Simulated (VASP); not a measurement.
# NF3 on the (0 0 1) face of WS2, part 4 of 5

Does NF3 stick to the (0 0 1) face of WS2, and does it stay whole? The molecule starts over a top site, tilted. The start is a cell from a database of measured crystal structures.

VASP 6.6.1, plane waves and PAW; the level of theory is named at each step.

So far. Step 4 (The free molecule): The run ended after 8 ionic steps, 0.378 eV below its first step, once the forces on the free atoms met EDIFFG = -0.03. Step 4 (The free molecule): Energy at zero smearing: -15.06906 eV.

## (5) The molecule on the surface

This step: RPBE with D3(BJ), no spin polarisation; plane waves and PAW (S, W, F, N) (VASP 6.6.1).

System of this step: W4S8NF3. The cell holds 16 atoms: 8 S, 4 W, 3 F and 1 N. Cell: a = 6.316 Å, b = 6.316 Å, c = 22.827 Å, α = 90.0°, β = 90.0°, γ = 120.0°. It derives from WS2. NF3 (tilted) over a top site of the (0 0 1) slab of WS2, cut from the database cell. Vacuum lies along c.

The molecule is set on the slab as cut, not on the relaxed one, and relaxes with the free layers. ISYM = 0 lifts the symmetry, but a start on a mirror plane can still stay on it.

Contents of INCAR:

```
SYSTEM = W4S8NF3
PREC = Normal
ENCUT = 400
EDIFF = 1E-05
NELM = 120
ISMEAR = 0
SIGMA = 0.05
LREAL = Auto
ALGO = Fast
GGA = RP
IVDW = 12
LORBIT = 11
LWAVE = .FALSE.
LCHARG = .FALSE.
NCORE = 4
IBRION = 2
NSW = 60
ISIF = 2
EDIFFG = -0.03
POTIM = 0.4
IDIPOL = 3
LDIPOL = .TRUE.
DIPOL = 0.5 0.5 0.469
ISYM = 0
```

Contents of POSCAR:

```
W4S8NF3
1.0
    6.3160015371      0.0000000000      0.0000000000
   -3.1580007687      5.4698177815      0.0000000000
    0.0000000000      0.0000000000     22.8267553070
S W F N
8 4 3 1
Selective dynamics
Direct
    0.6666666700      0.3333333300      0.3478374300  F F F
    0.6666666700      0.8333333300      0.3478374300  F F F
    0.1666666700      0.3333333300      0.3478374300  F F F
    0.1666666700      0.8333333300      0.3478374300  F F F
    0.6666666700      0.3333333300      0.4849727900  T T T
    0.6666666700      0.8333333300      0.4849727900  T T T
    0.1666666700      0.3333333300      0.4849727900  T T T
    0.1666666700      0.8333333300      0.4849727900  T T T
    0.3333333300      0.1666666700      0.4172286300  T T T
    0.3333333300      0.6666666700      0.4172286300  T T T
    0.8333333300      0.1666666700      0.4172286300  T T T
    0.8333333300      0.6666666700      0.4172286300  T T T
    0.0724623400      0.5885925800      0.6520968500  T T T
   -0.0242580700      0.8729714200      0.6521625700  T T T
    0.1666666700      0.8333333300      0.5778462700  T T T
   -0.0098438300      0.7064982900      0.6178212900  T T T
```

Contents of KPOINTS:

```
Automatic mesh
0
Gamma
3 3 1
0 0 0
```

The projector-augmented-wave data sets are S, W, F and N (PBE family, release 64).

Launch:

```console
$ mpirun -np 4 vasp_std
```

Log:

```text
[banner, memory and clock lines left out]
running    4 mpi-ranks, on    1 nodes
 distrk:  each k-point on    4 cores,    1 groups
 distr:  one band on    4 cores,    1 groups

 POSCAR found type information on POSCAR S W F N
 POSCAR found :  4 types and      16 ions
 [... a notice as in an earlier step ...]

 LDA part: xc-table for (Slater+PW92), standard interpolation
 POSCAR, INCAR and KPOINTS ok, starting setup
 FFT: planning ... GRIDC
 FFT: planning ... GRID_SOFT
 FFT: planning ... GRID
 WAVECAR not read
 entering main loop
       N       E                     dE             d eps       ncg     rms          rms(c)
DAV:   1     0.831842638121E+03    0.83184E+03   -0.33081E+04   604   0.108E+03
DAV:   2     0.172166397377E+02   -0.81463E+03   -0.79226E+03   872   0.269E+02
DAV:   3    -0.106416995517E+03   -0.12363E+03   -0.12297E+03   656   0.119E+02
DAV:   4    -0.110313817681E+03   -0.38968E+01   -0.38654E+01   728   0.225E+01
DAV:   5    -0.110468111821E+03   -0.15429E+00   -0.15402E+00   840   0.394E+00    0.574E+01
RMM:   6    -0.103625374644E+03    0.68427E+01   -0.25669E+01   609   0.158E+01    0.230E+01
RMM:   7    -0.103106305063E+03    0.51907E+00   -0.73357E+00   608   0.965E+00    0.128E+01
RMM:   8    -0.103145731502E+03   -0.39426E-01   -0.21938E+00   635   0.498E+00    0.200E+00
RMM:   9    -0.103088395284E+03    0.57336E-01   -0.41154E-01   616   0.268E+00    0.184E+00
RMM:  10    -0.103082632859E+03    0.57624E-02   -0.17013E-01   698   0.126E+00    0.136E+00
RMM:  11    -0.103082277165E+03    0.35569E-03   -0.44014E-02   719   0.634E-01    0.677E-01
RMM:  12    -0.103079902271E+03    0.23749E-02   -0.11796E-02   646   0.335E-01    0.550E-01
RMM:  13    -0.103078889240E+03    0.10130E-02   -0.62766E-03   704   0.245E-01    0.273E-01
RMM:  14    -0.103078902994E+03   -0.13753E-04   -0.22417E-03   763   0.129E-01    0.102E-01
RMM:  15    -0.103078914135E+03   -0.11142E-04   -0.57791E-04   710   0.694E-02    0.399E-02
RMM:  16    -0.103079148313E+03   -0.23418E-03   -0.50481E-04   646   0.685E-02    0.415E-02
RMM:  17    -0.103079358549E+03   -0.21024E-03   -0.16489E-04   568   0.404E-02    0.454E-02
RMM:  18    -0.103079533410E+03   -0.17486E-03   -0.81898E-05   492   0.251E-02    0.329E-02
RMM:  19    -0.103079724621E+03   -0.19121E-03   -0.47644E-05   423   0.179E-02    0.211E-02
RMM:  20    -0.103079820536E+03   -0.95915E-04   -0.24272E-05   369   0.139E-02    0.642E-03
RMM:  21    -0.103079844263E+03   -0.23726E-04   -0.61919E-06   331   0.834E-03    0.471E-03
RMM:  22    -0.103079868502E+03   -0.24239E-04   -0.72138E-06   321   0.848E-03    0.206E-03
RMM:  23    -0.103079890881E+03   -0.22380E-04   -0.44773E-06   322   0.682E-03    0.538E-03
RMM:  24    -0.103079895160E+03   -0.42785E-05   -0.11580E-06   223   0.416E-03
   1 F= -.12701349E+03 E0= -.12701349E+03  d E =-.127013E+03
 curvature:   0.00 expect dE= 0.000E+00 dE for cont linesearch  0.000E+00
 trial: gam= 0.00000 g(F)=  0.270E+01 g(S)=  0.000E+00 ort = 0.000E+00 (trialstep = 0.100E+01)
 search vector abs. value=  0.270E+01
 bond charge predicted
       N       E                     dE             d eps       ncg     rms          rms(c)
DAV:   1    -0.102485811413E+03    0.59408E+00   -0.45382E+02   584   0.831E+01    0.104E+01
RMM:   2    -0.103016753282E+03   -0.53094E+00   -0.17332E+01   594   0.153E+01    0.422E+00
RMM:   3    -0.103382609195E+03   -0.36586E+00   -0.57546E+00   763   0.639E+00    0.382E+00
RMM:   4    -0.103307257917E+03    0.75351E-01   -0.67026E-01   718   0.254E+00    0.331E+00
RMM:   5    -0.103425334033E+03   -0.11808E+00   -0.11499E+00   679   0.207E+00    0.253E+00
RMM:   6    -0.103328396296E+03    0.96938E-01   -0.71296E-01   688   0.160E+00    0.705E-01
RMM:   7    -0.103328957720E+03   -0.56142E-03   -0.85182E-02   748   0.715E-01    0.497E-01
RMM:   8    -0.103325381629E+03    0.35761E-02   -0.20030E-02   734   0.380E-01    0.256E-01
RMM:   9    -0.103326226538E+03   -0.84491E-03   -0.17978E-02   781   0.271E-01    0.184E-01
RMM:  10    -0.103326153364E+03    0.73174E-04   -0.36361E-03   771   0.126E-01    0.849E-02
RMM:  11    -0.103326387751E+03   -0.23439E-03   -0.30607E-03   757   0.103E-01    0.536E-02
RMM:  12    -0.103326472418E+03   -0.84667E-04   -0.67138E-04   599   0.559E-02    0.168E-02
RMM:  13    -0.103326579607E+03   -0.10719E-03   -0.23405E-04   532   0.306E-02    0.966E-03
RMM:  14    -0.103326709601E+03   -0.12999E-03   -0.22089E-04   544   0.285E-02    0.111E-02
RMM:  15    -0.103326772984E+03   -0.63383E-04   -0.85186E-05   435   0.172E-02    0.103E-02
RMM:  16    -0.103326808714E+03   -0.35730E-04   -0.56238E-05   384   0.143E-02    0.497E-03
RMM:  17    -0.103326841882E+03   -0.33169E-04   -0.31589E-05   340   0.116E-02    0.241E-03
RMM:  18    -0.103326859118E+03   -0.17236E-04   -0.21615E-05   321   0.943E-03    0.242E-03
RMM:  19    -0.103326869190E+03   -0.10072E-04   -0.13143E-05   286   0.736E-03    0.158E-03
RMM:  20    -0.103326879000E+03   -0.98108E-05   -0.96366E-06   293   0.664E-03
   2 F= -.12736399E+03 E0= -.12736399E+03  d E =-.350494E+00
[... from here on, the cycles between the ionic steps are left out ...]
   3 F= -.12774551E+03 E0= -.12774551E+03  d E =-.732015E+00
   4 F= -.12797858E+03 E0= -.12797858E+03  d E =-.233068E+00
   5 F= -.12799443E+03 E0= -.12799443E+03  d E =-.248922E+00
   6 F= -.12807590E+03 E0= -.12807590E+03  d E =-.814650E-01
   7 F= -.12809225E+03 E0= -.12809225E+03  d E =-.978151E-01
   8 F= -.12815722E+03 E0= -.12815722E+03  d E =-.649782E-01
   9 F= -.12822629E+03 E0= -.12822629E+03  d E =-.134041E+00
  10 F= -.12823412E+03 E0= -.12823412E+03  d E =-.141877E+00
  11 F= -.12829618E+03 E0= -.12829618E+03  d E =-.620560E-01
  12 F= -.12835553E+03 E0= -.12835553E+03  d E =-.121411E+00
  13 F= -.12841810E+03 E0= -.12841810E+03  d E =-.625630E-01
  14 F= -.12848315E+03 E0= -.12848315E+03  d E =-.127618E+00
  15 F= -.12854790E+03 E0= -.12854790E+03  d E =-.647453E-01
  16 F= -.12859001E+03 E0= -.12859001E+03  d E =-.106854E+00
  17 F= -.12859216E+03 E0= -.12859216E+03  d E =-.109010E+00
  18 F= -.12860694E+03 E0= -.12860694E+03  d E =-.147759E-01
  19 F= -.12860788E+03 E0= -.12860788E+03  d E =-.157153E-01
  20 F= -.12861353E+03 E0= -.12861353E+03  d E =-.565390E-02
  21 F= -.12861428E+03 E0= -.12861428E+03  d E =-.640429E-02
  22 F= -.12861722E+03 E0= -.12861722E+03  d E =-.293944E-02
  23 F= -.12861724E+03 E0= -.12861724E+03  d E =-.296381E-02
  24 F= -.12861843E+03 E0= -.12861843E+03  d E =-.118025E-02
  25 F= -.12861889E+03 E0= -.12861889E+03  d E =-.164565E-02
  26 F= -.12861983E+03 E0= -.12861983E+03  d E =-.934626E-03
  27 F= -.12862029E+03 E0= -.12862029E+03  d E =-.140370E-02
  28 F= -.12862045E+03 E0= -.12862045E+03  d E =-.156156E-02
  29 F= -.12862051E+03 E0= -.12862051E+03  d E =-.162001E-02
  30 F= -.12862148E+03 E0= -.12862148E+03  d E =-.969644E-03
  31 F= -.12862359E+03 E0= -.12862359E+03  d E =-.308323E-02
  32 F= -.12862437E+03 E0= -.12862437E+03  d E =-.385668E-02
  33 F= -.12862461E+03 E0= -.12862461E+03  d E =-.409751E-02
  34 F= -.12862587E+03 E0= -.12862587E+03  d E =-.126283E-02
  35 F= -.12862841E+03 E0= -.12862841E+03  d E =-.380015E-02
  36 F= -.12862826E+03 E0= -.12862826E+03  d E =-.364966E-02
  37 F= -.12862921E+03 E0= -.12862921E+03  d E =-.460210E-02
  38 F= -.12863144E+03 E0= -.12863144E+03  d E =-.222950E-02
  39 F= -.12863229E+03 E0= -.12863229E+03  d E =-.307483E-02
  40 F= -.12863283E+03 E0= -.12863283E+03  d E =-.361842E-02
  41 F= -.12863426E+03 E0= -.12863426E+03  d E =-.142794E-02
  42 F= -.12863439E+03 E0= -.12863439E+03  d E =-.156494E-02
  43 F= -.12863440E+03 E0= -.12863440E+03  d E =-.157582E-02
  44 F= -.12863444E+03 E0= -.12863444E+03  d E =-.161063E-02
  45 F= -.12863529E+03 E0= -.12863529E+03  d E =-.848902E-03
  46 F= -.12863544E+03 E0= -.12863544E+03  d E =-.100538E-02
  47 F= -.12863553E+03 E0= -.12863553E+03  d E =-.108644E-02
  48 F= -.12863618E+03 E0= -.12863618E+03  d E =-.657373E-03
  49 F= -.12863621E+03 E0= -.12863621E+03  d E =-.689083E-03
  50 F= -.12863670E+03 E0= -.12863670E+03  d E =-.488844E-03
  51 F= -.12863674E+03 E0= -.12863674E+03  d E =-.520474E-03
  52 F= -.12863705E+03 E0= -.12863705E+03  d E =-.317447E-03
 trial-energy change:   -0.000317  1 .order   -0.000312   -0.000511   -0.000114
 step:   1.1580(harm=  1.1580)  dis= 0.00544  next Energy=  -128.637064 (dE=-0.328E-03)
 bond charge predicted
       N       E                     dE             d eps       ncg     rms          rms(c)
DAV:   1    -0.104739409672E+03    0.82105E-03   -0.16143E-02   676   0.497E-01    0.435E-02
RMM:   2    -0.104739438875E+03   -0.29203E-04   -0.40709E-04   579   0.864E-02    0.324E-02
RMM:   3    -0.104739448196E+03   -0.93212E-05   -0.92509E-05   493   0.328E-02
  53 F= -.12863707E+03 E0= -.12863707E+03  d E =-.330100E-03
 curvature:  -1.65 expect dE=-0.270E-03 dE for cont linesearch -0.558E-05
 trial: gam= 0.05240 g(F)=  0.164E-03 g(S)=  0.000E+00 ort =-0.739E-04 (trialstep = 0.952E+00)
 search vector abs. value=  0.160E-03
 reached required accuracy - stopping structural energy minimisation
```

Wall time 5.8 min (4 MPI ranks of Intel Xeon 6975P-C (Granite Rapids), shared host); peak memory 0.86 GiB.

Parts of OUTCAR (step 5):

```text
   k-points           NKPTS =      5   k-points in BZ     NKDIM =      5   number of bands    NBANDS=     58

   NELECT =      98.0000    total number of electrons

 Edisp (eV)  -23.89682

 dipolmoment           0.000000      0.000000      0.046762 electrons x Angstroem

 E-fermi :  -2.0073

 k-point     1 :       0.0000    0.0000    0.0000
  band No.  band energies     occupation
    ...
     45      -3.5379      2.00000
     46      -3.1903      2.00000
     47      -3.1898      2.00000
     48      -3.1852      2.00000
     49      -2.2476      2.00000
     50       0.6606      0.00000
     51       0.6623      0.00000
     52       0.6630      0.00000
     53       0.7222      0.00000
     54       0.7225      0.00000
    ...

 Edisp (eV)  -23.89762

  Total     -22.11891   -22.11105    -4.07548    -0.06321    -0.11225    -0.14212
  in kB     -44.93814   -44.92216    -8.28000    -0.12842    -0.22805    -0.28874
  external pressure =      -32.71 kB  Pullay stress =        0.00 kB

 POSITION                                       TOTAL-FORCE (eV/Angst)
 -----------------------------------------------------------------------------------
      3.15800      1.82327      7.94000        -0.000052     -0.007450     -0.009706
      1.57900      4.55818      7.94000        -0.002638     -0.000767     -0.005564
      0.00000      1.82327      7.94000        -0.010008     -0.007401     -0.011614
     -1.57900      4.55818      7.94000         0.000662      0.000516     -0.010861
      3.15822      1.82234     11.03020        -0.013707      0.012423      0.000555
      1.57872      4.55808     11.03035         0.003345     -0.013170     -0.004715
     -0.00133      1.82221     11.03024         0.017437      0.013274      0.003651
     -1.57933      4.55788     11.02481         0.005747      0.005539     -0.008612
      1.57842      0.91255      9.48435         0.013628     -0.016451      0.008279
      0.00033      3.64539      9.48411         0.000364      0.020525      0.017330
      4.73668      0.91143      9.48492        -0.001448     -0.007580      0.002661
      3.15757      3.64575      9.48394        -0.006962      0.003782      0.025013
     -1.65121      2.96263     15.26412         0.004969     -0.011863     -0.013874
      3.14123      4.55137     15.27073        -0.013221      0.003634     -0.011739
     -1.17420      4.94799     14.44236         0.005811      0.007710      0.003532
     -2.19977      3.96501     14.42287        -0.003925     -0.002722      0.015664
 -----------------------------------------------------------------------------------
    total drift:                               -0.001037      0.003336      0.134973

  FREE ENERGIE OF THE ION-ELECTRON SYSTEM (eV)
  ---------------------------------------------------
  free  energy   TOTEN  =      -128.6370653452 eV

  energy  without entropy=     -128.6370653452  energy(sigma->0) =     -128.63706535

 vacuum level on the upper side and lower side of the slab         3.309         3.082

[... 4 parts as in an earlier step ...]

[... 9 further parts left out ...]
```

CONTCAR:

```
W4S8NF3
   1.00000000000000
     6.3160015371000000    0.0000000000000000    0.0000000000000000
    -3.1580007687000000    5.4698177814999998    0.0000000000000000
     0.0000000000000000    0.0000000000000000   22.8267553069999991
  S               W               F               N
     8     4     3     1
Selective dynamics
Direct
     0.6666666699999979    0.3333333300000021    0.3478374299999984   F   F   F
     0.6666666699999979    0.8333333300000021    0.3478374299999984   F   F   F
     0.1666666699999979    0.3333333300000021    0.3478374299999984   F   F   F
     0.1666666699999979    0.8333333300000021    0.3478374299999984   F   F   F
     0.6666166410460405    0.3331632360728301    0.4832138791020504   T   T   T
     0.6666118903799808    0.8333139687676089    0.4832201223101831   T   T   T
     0.1663588316918236    0.3331394396839599    0.4832155678329136   T   T   T
     0.1665863658157241    0.8332774317801251    0.4829776558001906   T   T   T
     0.3333245201837793    0.1668329345380298    0.4154926016244193   T   T   T
     0.3332807344834550    0.6664563177227509    0.4154820477381122   T   T   T
     0.8332641733475963    0.1666288743683396    0.4155177535981924   T   T   T
     0.8331923697424062    0.6665214873572006    0.4154748260297241   T   T   T
     0.0093825964657226    0.5416314218790775    0.6686940462641767   T   T   T
     0.9133887514999951    0.8320876129713293    0.6689838111544016   T   T   T
     0.2663914808825044    0.9045991263721522    0.6326944836832353   T   T   T
     0.0141590094812201    0.7248891382847535    0.6318405780075200   T   T   T
```

The steps of the relaxation (22 of 53):

```csv
step,energy less that of the first step (eV),largest force (eV/Å)
1,0.0000,5.3007
3,-0.7320,1.8786
6,-1.0624,0.5578
8,-1.1437,0.6865
11,-1.2827,0.9010
13,-1.4046,0.7265
16,-1.5765,0.2818
18,-1.5934,0.2062
21,-1.6008,0.2312
23,-1.6038,0.0860
26,-1.6063,0.0875
28,-1.6070,0.1151
31,-1.6101,0.1124
33,-1.6111,0.1362
36,-1.6148,0.2411
38,-1.6179,0.0872
41,-1.6208,0.0588
43,-1.6209,0.0921
46,-1.6220,0.0756
48,-1.6227,0.0648
51,-1.6232,0.0579
53,-1.6236,0.0269
```

The atoms that moved most (Å):

```csv
atom,dx,dy,dz,length
F15,0.405,0.390,1.252,1.372
F13,-0.250,-0.257,0.379,0.522
F14,-0.265,-0.224,0.384,0.517
N16,0.094,0.101,0.320,0.348
S8,0.000,0.000,-0.046,0.046
S5,0.000,-0.001,-0.040,0.040
S7,-0.001,-0.001,-0.040,0.040
W12,0.000,-0.001,-0.040,0.040
```

The relaxed structure:

```xyz
16
Lattice="6.3160 0.0000 0.0000 -3.1580 5.4698 0.0000 0.0000 0.0000 22.8268" Properties=species:S:1:pos:R:3
S     3.1580    1.8233    7.9400
S     1.5790    4.5582    7.9400
S     0.0000    1.8233    7.9400
S    -1.5790    4.5582    7.9400
S     3.1582    1.8223   11.0302
S     1.5787    4.5581   11.0303
S    -0.0013    1.8222   11.0302
S    -1.5793    4.5579   11.0248
W     1.5784    0.9125    9.4843
W     0.0003    3.6454    9.4841
W     4.7367    0.9114    9.4849
W     3.1576    3.6458    9.4839
F    -1.6512    2.9626   15.2641
F    -3.1748    4.5514   15.2707
F    -1.1742    4.9480   14.4424
N    -2.1998    3.9650   14.4229
```

This step gave:

```
electronic cycles              : 418
electrons                      : 98
free energy (TOTEN)            : -128.6371 eV
Fermi energy                   : -2.007 eV
dipole moment                  : 0, 0, 0.04676 e·Å
gap on the k-mesh              : 1.838 eV
least direct gap on the k-mesh : 1.84 eV
```

The run ended after 53 ionic steps, 1.624 eV below its first step, once the forces on the free atoms met EDIFFG = -0.03.

VASP counts the dipole in electrons times Å, so a positive number points the physical dipole along −c.

(Continued in part 5 of 5.)

[Lines on the potential files, build, host, timing and source positions are cut from VASP's logs without a mark.]

[Logs are printed without paths, hosts, clocks, repeated set-up lines and the standing remarks that a program may print on its own settings, such as how far it seeks lower states.]

[Hosts, paths, dates, database ids (printed as entryN), source tags and the programs' standing remarks are cut or masked in the printed files.]

[Runs that stopped without an error message from VASP are left out.]

[In band tables of VASP the shares of atoms and orbitals are scaled to a sum of 1 inside the atoms' spheres.]
